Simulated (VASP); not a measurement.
# YCo (Cmcm) in VASP: notebook

Runs on YCo. Level: PBEsol. Tasks: single point.

Everything below comes from runs of VASP 6.6.1. Logs are shortened: lines on timing, memory, paths and dates and some standing lists are left out, and cuts for length are marked.

### 1 The cell of the first run

It takes space group Cmcm (No. 63, orthorhombic). The conventional cell has a = 3.706 Å, b = 9.349 Å, c = 3.448 Å, α = 90.00°, β = 90.00°, γ = 90.00°. Within 3.5 Å of Y (site symmetry m2m) lie 7 Co at 2.61 to 2.84 Å and 8 Y at 3.18 to 3.45 Å. Within 2.7 Å of Co (site symmetry m2m) lie 2 Co at 1.99 Å and 6 Y at 2.61 to 2.67 Å.

### 2 Single point, PBEsol (14.93 Å³/atom)

File INCAR:

```
SYSTEM = YCo
ALGO = Normal
EDIFF = 1E-6
ENCUT = 520
GGA = PS
ISIF = 2
ISMEAR = -1
LASPH = .True.
LCHARG = .True.
LELF = .True.
LREAL = .False.
LVHAR = .True.
LWAVE = .False.
NBANDS = 28
NELM = 100
PREC = Accurate
SIGMA = 0.03
```

File KPOINTS:

```
k-points
0
Gamma
  9 9 9
  0 0 0
```

File POSCAR:

```
YCo
1.0
    1.8530534944     -4.6742544330      0.0000000000
    1.8530534944      4.6742544330      0.0000000000
    0.0000000000      0.0000000000      3.4475519762
Y Co
2 2
Direct
    0.1427775600      0.8572224400      0.7500000000
    0.8572224400      0.1427775600      0.2500000000
    0.4467931400      0.5532068600      0.7500000000
    0.5532068600      0.4467931400      0.2500000000
```

Potentials or basis: VASP PAW PBE potentials, release 64 (Y_sv, Co).

The run is started by

```sh
$ cat potpaw_PBE.64/Y_sv/POTCAR potpaw_PBE.64/Co/POTCAR > POTCAR
$ mpirun -np 1 vasp_std > vasp.out
```

OUTCAR:

```text
SYSTEM = YCo
   EDIFF = 1E-6
   ENCUT = 520
   GGA = PS
   ISIF = 2
   ISMEAR = -1
   LASPH = .True.
   LREAL = .False.
   NELM = 100
   PREC = Accurate

 ion  position               nearest neighbor table
   1  0.143  0.857  0.750-   3 2.61   3 2.61   4 2.67   4 2.67   4 2.67   4 2.67   3 2.84   2 3.18
                             2 3.18   2 3.23   2 3.23   2 3.23   2 3.23
   2  0.857  0.143  0.250-   4 2.61   4 2.61   3 2.67   3 2.67   3 2.67   3 2.67   4 2.84   1 3.18
                             1 3.18   1 3.23   1 3.23   1 3.23   1 3.23
   3  0.447  0.553  0.750-   4 1.99   4 1.99   1 2.61   1 2.61   2 2.67   2 2.67   2 2.67   2 2.67
                             1 2.84
   4  0.553  0.447  0.250-   3 1.99   3 1.99   2 2.61   2 2.61   1 2.67   1 2.67   1 2.67   1 2.67
                             2 2.84

  LATTYP: Found a base centered orthorhombic cell.
 ALAT       =     3.7061069888
 B/A-ratio  =     2.5224606020
 C/A-ratio  =     0.9302354159

  Lattice vectors:

 A1 = (   1.8530534944,  -4.6742544330,   0.0000000000)
 A2 = (   1.8530534944,   4.6742544330,   0.0000000000)
 A3 = (   0.0000000000,   0.0000000000,   3.4475519762)

Analysis of symmetry for initial positions (statically):
=====================================================================
 Subroutine PRICEL returns:
 Original cell was already a primitive cell.

 Routine SETGRP: Setting up the symmetry group for a
 base centered orthorhombic supercell.

 Subroutine GETGRP returns: Found  8 space group operations
 (whereof  4 operations were pure point group operations)
 out of a pool of  8 trial point group operations.

The static configuration has the point symmetry C_2h.
 The point group associated with its full space group is D_2h.

Analysis of symmetry for dynamics (positions and initial velocities):
=====================================================================
 Subroutine PRICEL returns:
 Original cell was already a primitive cell.

 Routine SETGRP: Setting up the symmetry group for a
 base centered orthorhombic supercell.

 Subroutine GETGRP returns: Found  8 space group operations
 (whereof  4 operations were pure point group operations)
 out of a pool of  8 trial point group operations.

The dynamic configuration has the point symmetry C_2h.
 The point group associated with its full space group is D_2h.

 Subroutine INISYM returns: Found  8 space group operations
 (whereof  4 operations are pure point group operations),
 and found     1 'primitive' translations

----------------------------------------------------------------------------------------

                                     Primitive cell

  volume of cell :      59.7229

  direct lattice vectors                    reciprocal lattice vectors
     1.853053494 -4.674254433  0.000000000     0.269824914 -0.106968931  0.000000000
     1.853053494  4.674254433  0.000000000     0.269824914  0.106968931  0.000000000
     0.000000000  0.000000000  3.447551976     0.000000000  0.000000000  0.290060892

  length of vectors
     5.028166839  5.028166839  3.447551976     0.290254779  0.290254779  0.290060892

  position of ions in fractional coordinates (direct lattice)
     0.142777560  0.857222440  0.750000000
     0.857222440  0.142777560  0.250000000
     0.446793140  0.553206860  0.750000000
     0.553206860  0.446793140  0.250000000

  ion indices of the primitive-cell ions
   primitive index   ion index
                 1           1
                 2           2
                 3           3
                 4           4

----------------------------------------------------------------------------------------

 KPOINTS: k-points

Automatic generation of k-mesh.
 Grid dimensions read from file:
 generate k-points for:    9    9    9

 Generating k-lattice:

  Cartesian coordinates                     Fractional coordinates (reciprocal lattice)
     0.029980546 -0.011885437  0.000000000     0.111111111  0.000000000  0.000000000
     0.029980546  0.011885437  0.000000000     0.000000000  0.111111111  0.000000000
     0.000000000  0.000000000  0.032228988     0.000000000  0.000000000  0.111111111

  Length of vectors
     0.032250531  0.032250531  0.032228988

  Shift w.r.t. Gamma in fractional coordinates (k-lattice)
     0.000000000  0.000000000  0.000000000

 Subroutine IBZKPT returns following result:
 ===========================================

 Found    125 irreducible k-points:

 Following reciprocal coordinates:
            Coordinates               Weight
  0.000000  0.000000  0.000000      1.000000
  0.111111 -0.000000  0.000000      4.000000
  0.222222 -0.000000  0.000000      4.000000
  0.333333 -0.000000  0.000000      4.000000
  0.444444 -0.000000  0.000000      4.000000
  0.111111  0.111111  0.000000      2.000000
[... 16 lines left out ...]
 -0.333333  0.333333  0.000000      2.000000
  0.444444  0.444444  0.000000      2.000000
 [... further k-points ...]
[... 33 lines left out ...]
   ISMEAR =    -1;   SIGMA  =   0.03  broadening in eV -4-tet -1-fermi 0-gaus
   EFERMI_NEDOS =   21; number of points for ismear=-14 and -15
   IALGO  =     38    algorithm
   IMIX   =      4    mixing-type and parameters
     AMIX     =   0.40;   BMIX     =  1.00
     AMIX_MAG =   1.60;   BMIX_MAG =  1.00
  volume/ion in A,a.u.               =      14.93       100.76
  Fermi-wavevector in a.u.,A,eV,Ry     =   1.432345  2.706741 27.913898  2.051614
  Thomas-Fermi vector in A             =   2.551983
   LORBIT       =      0    0 simple, 1 ext, 2 COOP (PROOUT), +10 PAW based schemes
   GGA     = PS    functional components
   LHFCALC =     F    Hartree Fock is set to
   AEXX    =    0.0000 exact exchange contribution
   IVDW    =     0    specifies the selected vdW correction
   LEPSILON=     F    determine dielectric tensor
   LRPA    =     F    only Hartree local field effects (RPA)
 non-spin polarized calculation
  energy-cutoff  :      520.00
  volume of cell :       59.72
 maximum number of plane-waves:      1637
 NGX is ok and might be reduce to    40
   NGX = 19   NGY = 19   NGZ = 13

 number of electron      40.0000003 magnetization

 Free energy of the ion-electron system (eV)
  ---------------------------------------------------
  ext. energy  EPLUGINS =         0.00000000
  ---------------------------------------------------
  free energy    TOTEN  =       -27.83191333 eV

  energy without entropy =      -27.82461820  energy(sigma->0) =      -27.82826576

 E-fermi :   7.5952     XC(G=0): -12.4215

 val. band max:        7.5764797341   @ k =   0.2222   0.1111   0.3333
 cond. band min:       7.5973380375   @ k =   0.3333   0.1111   0.1111
 fundamental gap:      0.0208583034
 Fermi energy:         7.5951789313

 k-point     1 :       0.0000    0.0000    0.0000
  band No.  band energies     occupation
      1     -33.8916      2.00000
      2     -33.6206      2.00000
      3     -14.6602      2.00000
      4     -14.0356      2.00000
      5     -14.0082      2.00000
      6     -13.7225      2.00000
[... 20 lines left out ...]
     27      12.2856      0.00000
     28      13.0389      0.00000

 k-point     2 :       0.1111   -0.0000    0.0000
  band No.  band energies     occupation
      1     -33.8820      2.00000
      2     -33.6257      2.00000
      3     -14.6441      2.00000
      4     -14.0808      2.00000
      5     -13.9951      2.00000
      6     -13.7646      2.00000
[... 20 lines left out ...]
     27      12.0166      0.00000
     28      12.4940      0.00000

 k-point     3 :       0.2222   -0.0000    0.0000
  band No.  band energies     occupation
      1     -33.8560      2.00000
      2     -33.6404      2.00000
      3     -14.6105      2.00000
      4     -14.1951      2.00000
      5     -13.9578      2.00000
      6     -13.8500      2.00000
[... 20 lines left out ...]
     27      11.7479      0.00000
     28      12.2705      0.00000

 k-point     4 :       0.3333   -0.0000    0.0000
  band No.  band energies     occupation
      1     -33.8211      2.00000
      2     -33.6624      2.00000
      3     -14.5891      2.00000
      4     -14.3327      2.00000
      5     -13.9044      2.00000
      6     -13.8955      2.00000
[... 578 lines left out ...]
     27      12.3014      0.00000
     28      12.7057      0.00000

 k-point    23 :      -0.3333    0.3333    0.0000
  band No.  band energies     occupation
      1     -33.8285      2.00000
      2     -33.6845      2.00000
      3     -14.4070      2.00000
      4     -14.1061      2.00000
      5     -13.8899      2.00000
      6     -13.7867      2.00000
[... 20 lines left out ...]
     27      11.9445      0.00000
     28      12.2817      0.00000

 k-point    24 :       0.4444    0.4444    0.0000
  band No.  band energies     occupation
      1     -33.7781      2.00000
      2     -33.7306      2.00000
      3     -14.3213      2.00000
      4     -14.0482      2.00000
      5     -14.0287      2.00000
      6     -13.7975      2.00000
[... 20 lines left out ...]
     27      12.5820      0.00000
     28      12.9794      0.00000

 [... further k-points ...]
[... 5 lines left out ...]
  --------------------------------------------------------------------------------------
  -------------------------------------------------------------------------------------
  Total       14.0616662     15.5810734     19.7350658      0.0000000     -0.0000000      0.0000000
  in kB      377.2300169    417.9909040    529.4293798      0.0000000     -0.0000000      0.0000000
  external PRESSURE =     441.5501002 kB  Pullay stress =       0.0000000 kB

 VOLUME and BASIS-vectors are now :
 -----------------------------------------------------------------------------
  energy-cutoff  :      520.00
  volume of cell :       59.72
      direct lattice vectors                 reciprocal lattice vectors
     1.853053494 -4.674254433  0.000000000     0.269824914 -0.106968931  0.000000000
     1.853053494  4.674254433  0.000000000     0.269824914  0.106968931  0.000000000
     0.000000000  0.000000000  3.447551976     0.000000000  0.000000000  0.290060892

 POSITION                                       TOTAL-FORCE (eV/Angst)
 -----------------------------------------------------------------------------------
      1.85305      3.33950      2.58566         0.000000     -1.714456      0.000000
      1.85305     -3.33950      0.86189         0.000000      1.714456      0.000000
      1.85305      0.49740      2.58566         0.000000      3.069362     -0.000000
      1.85305     -0.49740      0.86189         0.000000     -3.069362      0.000000
 -----------------------------------------------------------------------------------
    total drift:                               -0.000000     -0.000000     -0.000000

  FREE ENERGIE OF THE ION-ELECTRON SYSTEM (eV)
  ---------------------------------------------------
  free  energy   TOTEN  =       -27.8319133254 eV

  energy  without entropy=      -27.8246182026  energy(sigma->0) =      -27.82826576
```

It took 8.7 min on 1 thread of AMD EPYC 7R13, shared host; peak memory 0.36 GiB.

Results:

```
Free energy            : -27.8319 eV
Pressure               : 44.2 GPa
Largest force          : 3.069 eV/Å
Band gap on the k mesh : zero (bands 20 and 21 overlap by 0.39 eV)
```

Forces on the atoms (eV/Å):
```
Y    0.000 -1.714  0.000
Y    0.000  1.714  0.000
Co   0.000  3.069  0.000
Co   0.000 -3.069  0.000
```

Levels at points of the mesh, in eV from the Fermi level:
```
           k point  band 18  band 19  band 20  band 21  band 22  band 23
(0.00, 0.00, 0.00)    -1.15    -1.00    -0.58     1.44     1.86     1.89
```

Caveat: the stress differs along the axes, from 38 to 53 GPa; the PAW data sets were made with another functional, which shifts forces and pressure a little; the run has no spin polarisation. Spin polarisation is off, so any magnetic state and its effect on volume and gap are missing.

### 3 Single point, PBEsol (16.59 Å³/atom)

This run uses another cell than the first one, of 16.59 Å³/atom.

File INCAR:

```
PREC = Accurate ; ENCUT = 520
EDIFF = 1E-6 ; ISMEAR = -1
SIGMA = 0.03 ; LREAL = False
LASPH = True ; NELM = 100
ALGO = Normal ; ISIF = 2
LWAVE = False ; LCHARG = False
GGA = PS ; NBANDS = 28
```

File KPOINTS:

```
regular mesh
0
Gamma
  9 9 9
```

File POSCAR:

```
YCo
1.0
    1.9192893510     -4.8413317717      0.0000000000
    1.9192893510      4.8413317717      0.0000000000
    0.0000000000      0.0000000000      3.5707818555
Y Co
2 2
Direct
    0.1427775600      0.8572224400      0.7500000000
    0.8572224400      0.1427775600      0.2500000000
    0.4467931400      0.5532068600      0.7500000000
    0.5532068600      0.4467931400      0.2500000000
```

Potentials or basis: VASP PAW PBE potentials, release 64 (Y_sv, Co).

The run is started by

```sh
$ cat potpaw_PBE.64/Y_sv/POTCAR potpaw_PBE.64/Co/POTCAR > POTCAR
$ mpirun -np 1 vasp_std > vasp.out
```

Run time: 8.1 min. Hardware: 1 thread of AMD EPYC 7R13, shared host; peak memory 0.37 GiB.

Results (log left out):

* Free energy: -29.1664 eV
* Pressure: 22.2 GPa
* Largest force: 1.750 eV/Å
* Band gap on the k mesh: zero (bands 20 and 21 overlap by 0.36 eV)

Forces in eV/Å, atoms in the order of the input:
```
Y    0.000 -0.950  0.000
Y    0.000  0.950  0.000
Co   0.000  1.750  0.000
Co   0.000 -1.750  0.000
```

Stress tensor (GPa, compression positive):
```
18.33  0.00  0.00
 0.00 20.81  0.00
 0.00  0.00 27.49
```

Levels at points of the mesh, in eV from the Fermi level:
```
           k point  band 17  band 18  band 19  band 20  band 21  band 22  band 23  band 24
(0.00, 0.00, 0.00)    -1.17    -0.96    -0.87    -0.49     1.37     1.71     1.84     1.97
```

Caveat: the stress differs along the axes, from 18 to 27 GPa; the PAW data sets were made with another functional, which shifts forces and pressure a little; the run has no spin polarisation. Spin polarisation is off, so any magnetic state and its effect on volume and gap are missing.

### 4 Single point, PBEsol (17.63 Å³/atom)

This run uses another cell than the first one, of 17.63 Å³/atom.

File INCAR:

```
SYSTEM = YCo
PREC = Accurate
ENCUT = 520
EDIFF = 1E-7
ISMEAR = -1
SIGMA = 0.03
LREAL = .False.
LASPH = .True.
NELM = 100
ALGO = Normal
ISIF = 2
LWAVE = .False.
LCHARG = .True.
GGA = PS
LELF = .True.
LVHAR = .True.
NBANDS = 28
```

File KPOINTS:

```
regular mesh
0
Gamma
  9 9 9
  0 0 0
```

File POSCAR:

```
YCo
1.0
    1.9584692929     -4.9401616316      0.0000000000
    1.9584692929      4.9401616316      0.0000000000
    0.0000000000      0.0000000000      3.6436749946
Y Co
2 2
Direct
    0.1427775600      0.8572224400      0.7500000000
    0.8572224400      0.1427775600      0.2500000000
    0.4467931400      0.5532068600      0.7500000000
    0.5532068600      0.4467931400      0.2500000000
```

The run is started by

```sh
$ cat potpaw_PBE.64/Y_sv/POTCAR potpaw_PBE.64/Co/POTCAR > POTCAR
$ mpirun -np 1 vasp_std > vasp.out
```

Wall time 10 min (1 thread of AMD EPYC 7R13, shared host); peak memory 0.39 GiB.

The run converged. Its results:

| Property | Result |
| --- | --- |
| Free energy | -29.6008 eV |
| Pressure | 12.1 GPa |
| Largest force | 1.144 eV/Å |
| Band gap on the k mesh | zero (bands 20 and 21 overlap by 0.34 eV) |

Forces in eV/Å, atoms in the order of the input:
```
Y    0.000 -0.596  0.000
Y    0.000  0.596  0.000
Co   0.000  1.144  0.000
Co   0.000 -1.144  0.000
```

Stress tensor (GPa, compression positive):
```
 9.34  0.00  0.00
 0.00 11.18  0.00
 0.00  0.00 15.85
```

Levels at points of the mesh, in eV from the Fermi level:
| k point | band 17 | band 18 | band 19 | band 20 | band 21 | band 22 | band 23 | band 24 |
| --- | --- | --- | --- | --- | --- | --- | --- | --- |
| (0.00, 0.00, 0.00) | -1.09 | -0.86 | -0.80 | -0.44 | 1.34 | 1.62 | 1.81 | 1.81 |

Caveat: the stress differs along the axes, from 9 to 16 GPa; the PAW data sets were made with another functional, which shifts forces and pressure a little; the run has no spin polarisation.

### 5 Single point, PBEsol (18.66 Å³/atom)

This run uses another cell than the first one, of 18.66 Å³/atom.

File INCAR:

```
SYSTEM = YCo
ALGO     = Normal         ! electronic algorithm
EDIFF    = 1E-6           ! SCF threshold, eV
ENCUT    = 520            ! plane-wave cutoff, eV
GGA      = PS             ! functional
ISIF     = 2              ! what is computed and relaxed
ISMEAR   = -1             ! smearing method
LASPH    = .True.         ! aspherical terms in the spheres
LCHARG   = .False.        ! write CHGCAR
LREAL    = .False.        ! projectors in reciprocal space
LWAVE    = .False.        ! write WAVECAR
NBANDS   = 28             ! bands
NELM     = 100            ! most SCF steps
PREC     = Accurate       ! precision mode
SIGMA    = 0.03           ! smearing width, eV
```

File KPOINTS:

```
k-points
0
Gamma
  9 9 9
  0 0 0
```

File POSCAR:

```
YCo
1.0
    1.9961413654     -5.0351879502      0.0000000000
    1.9961413654      5.0351879502      0.0000000000
    0.0000000000      0.0000000000      3.7137627866
Y Co
2 2
Direct
    0.1427775600      0.8572224400      0.7500000000
    0.8572224400      0.1427775600      0.2500000000
    0.4467931400      0.5532068600      0.7500000000
    0.5532068600      0.4467931400      0.2500000000
```

The run is started by

```sh
$ cat potpaw_PBE.64/Y_sv/POTCAR potpaw_PBE.64/Co/POTCAR > POTCAR
$ mpirun -np 1 vasp_std > vasp.out
```

Run time: 10 min. Hardware: 1 thread of AMD EPYC 7R13, shared host; peak memory 0.4 GiB.

It converged, with:

* Free energy: -29.8139 eV
* Pressure: 4.8 GPa
* Largest force: 0.662 eV/Å
* Band gap on the k mesh: zero (bands 20 and 21 overlap by 0.32 eV)

Forces in eV/Å, atoms in the order of the input:
```
Y    0.000 -0.308  0.000
Y    0.000  0.308  0.000
Co   0.000  0.662  0.000
Co   0.000 -0.662  0.000
```

Stress tensor (GPa, compression positive):
```
2.82 0.00 0.00
0.00 4.19 0.00
0.00 0.00 7.31
```

Levels at points of the mesh, in eV from the Fermi level:
```
           k point  band 18  band 19  band 20  band 21  band 22  band 23
(0.00, 0.00, 0.00)    -0.77    -0.74    -0.40     1.31     1.54     1.66
```

Caveat: the cell stands under pressure; the PAW data sets were made with another functional, which shifts forces and pressure a little; the run has no spin polarisation. Spin polarisation is off, so any magnetic state and its effect on volume and gap are missing.

### 6 Overview

| cell | gap on the mesh (eV) | pressure (GPa) | largest force (eV/Å) |
| --- | --- | --- | --- |
| a = 5.028, b = 5.028, c = 3.448 Å, angles 90.0, 90.0, 136.7°, 4 atoms | none | 44.2 | 3.07 |
| a = 5.208, b = 5.208, c = 3.571 Å, angles 90.0, 90.0, 136.7°, 4 atoms | none | 22.2 | 1.75 |
| a = 5.314, b = 5.314, c = 3.644 Å, angles 90.0, 90.0, 136.7°, 4 atoms | none | 12.1 | 1.14 |
| a = 5.416, b = 5.416, c = 3.714 Å, angles 90.0, 90.0, 136.7°, 4 atoms | none | 4.8 | 0.66 |

Alike in all rows: task single point; level PBEsol; potentials or basis VASP PAW PBE potentials, release 64 (Y_sv, Co); no spin polarisation; k mesh 9 × 9 × 9; cutoff (eV) 520; smearing fermi-dirac 0.03 eV.

Caveats: the PAW data sets were made with another functional, which shifts forces and pressure a little; the run has no spin polarisation; the stress differs along the axes, from 38 to 53 GPa (at least some runs); the stress differs along the axes, from 18 to 27 GPa (at least some runs); the stress differs along the axes, from 9 to 16 GPa (at least some runs); the cell stands under pressure (at least some runs).

Absolute energies hang on the potentials; compare differences alone.

The gap in the log of VASP goes by the Fermi energy; the results here count the filled bands.